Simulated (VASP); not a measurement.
A run of VASP 6.6.1:

Contents of INCAR:

```
  ALGO = Fast
  EDIFF = 1E-6
  ENCUT = 520
  GGA = PE
  ISIF = 2
  ISMEAR = 0
  LASPH = T
  LCHARG = T
  LELF = T
  LREAL = F
  LVHAR = T
  LWAVE = F
  NBANDS = 22
  NELM = 100
  PREC = Accurate
  SIGMA = 0.1
```

Contents of KPOINTS:

```
k-points
0
Gamma
  6 6 6
```

File POSCAR:

```
LuP
1.0
    0.0000000000      2.7618574834      2.7618574834
    2.7618574834      0.0000000000      2.7618574834
    2.7618574834      2.7618574834      0.0000000000
Lu P
1 1
Direct
    0.0000000000      0.0000000000      0.0000000000
    0.5000000000      0.5000000000      0.5000000000
```

Potentials or basis: VASP PAW PBE potentials, release 64 (Lu, P).

Run with:

```sh
$ cat potpaw_PBE.64/Lu/POTCAR potpaw_PBE.64/P/POTCAR > POTCAR
$ mpirun -np 1 vasp_std > vasp.out
```

Hardware: 1 thread of Intel(R) Xeon(R) Platinum 8488C (Sapphire Rapids), with other jobs on the host.

Task: How long does it take, and how much memory?

Result: Wall time 30 s on 1 thread of Intel(R) Xeon(R) Platinum 8488C (Sapphire Rapids), on a shared host, peak memory 0.18 GiB. Counts: scf iterations 27, k points 16.
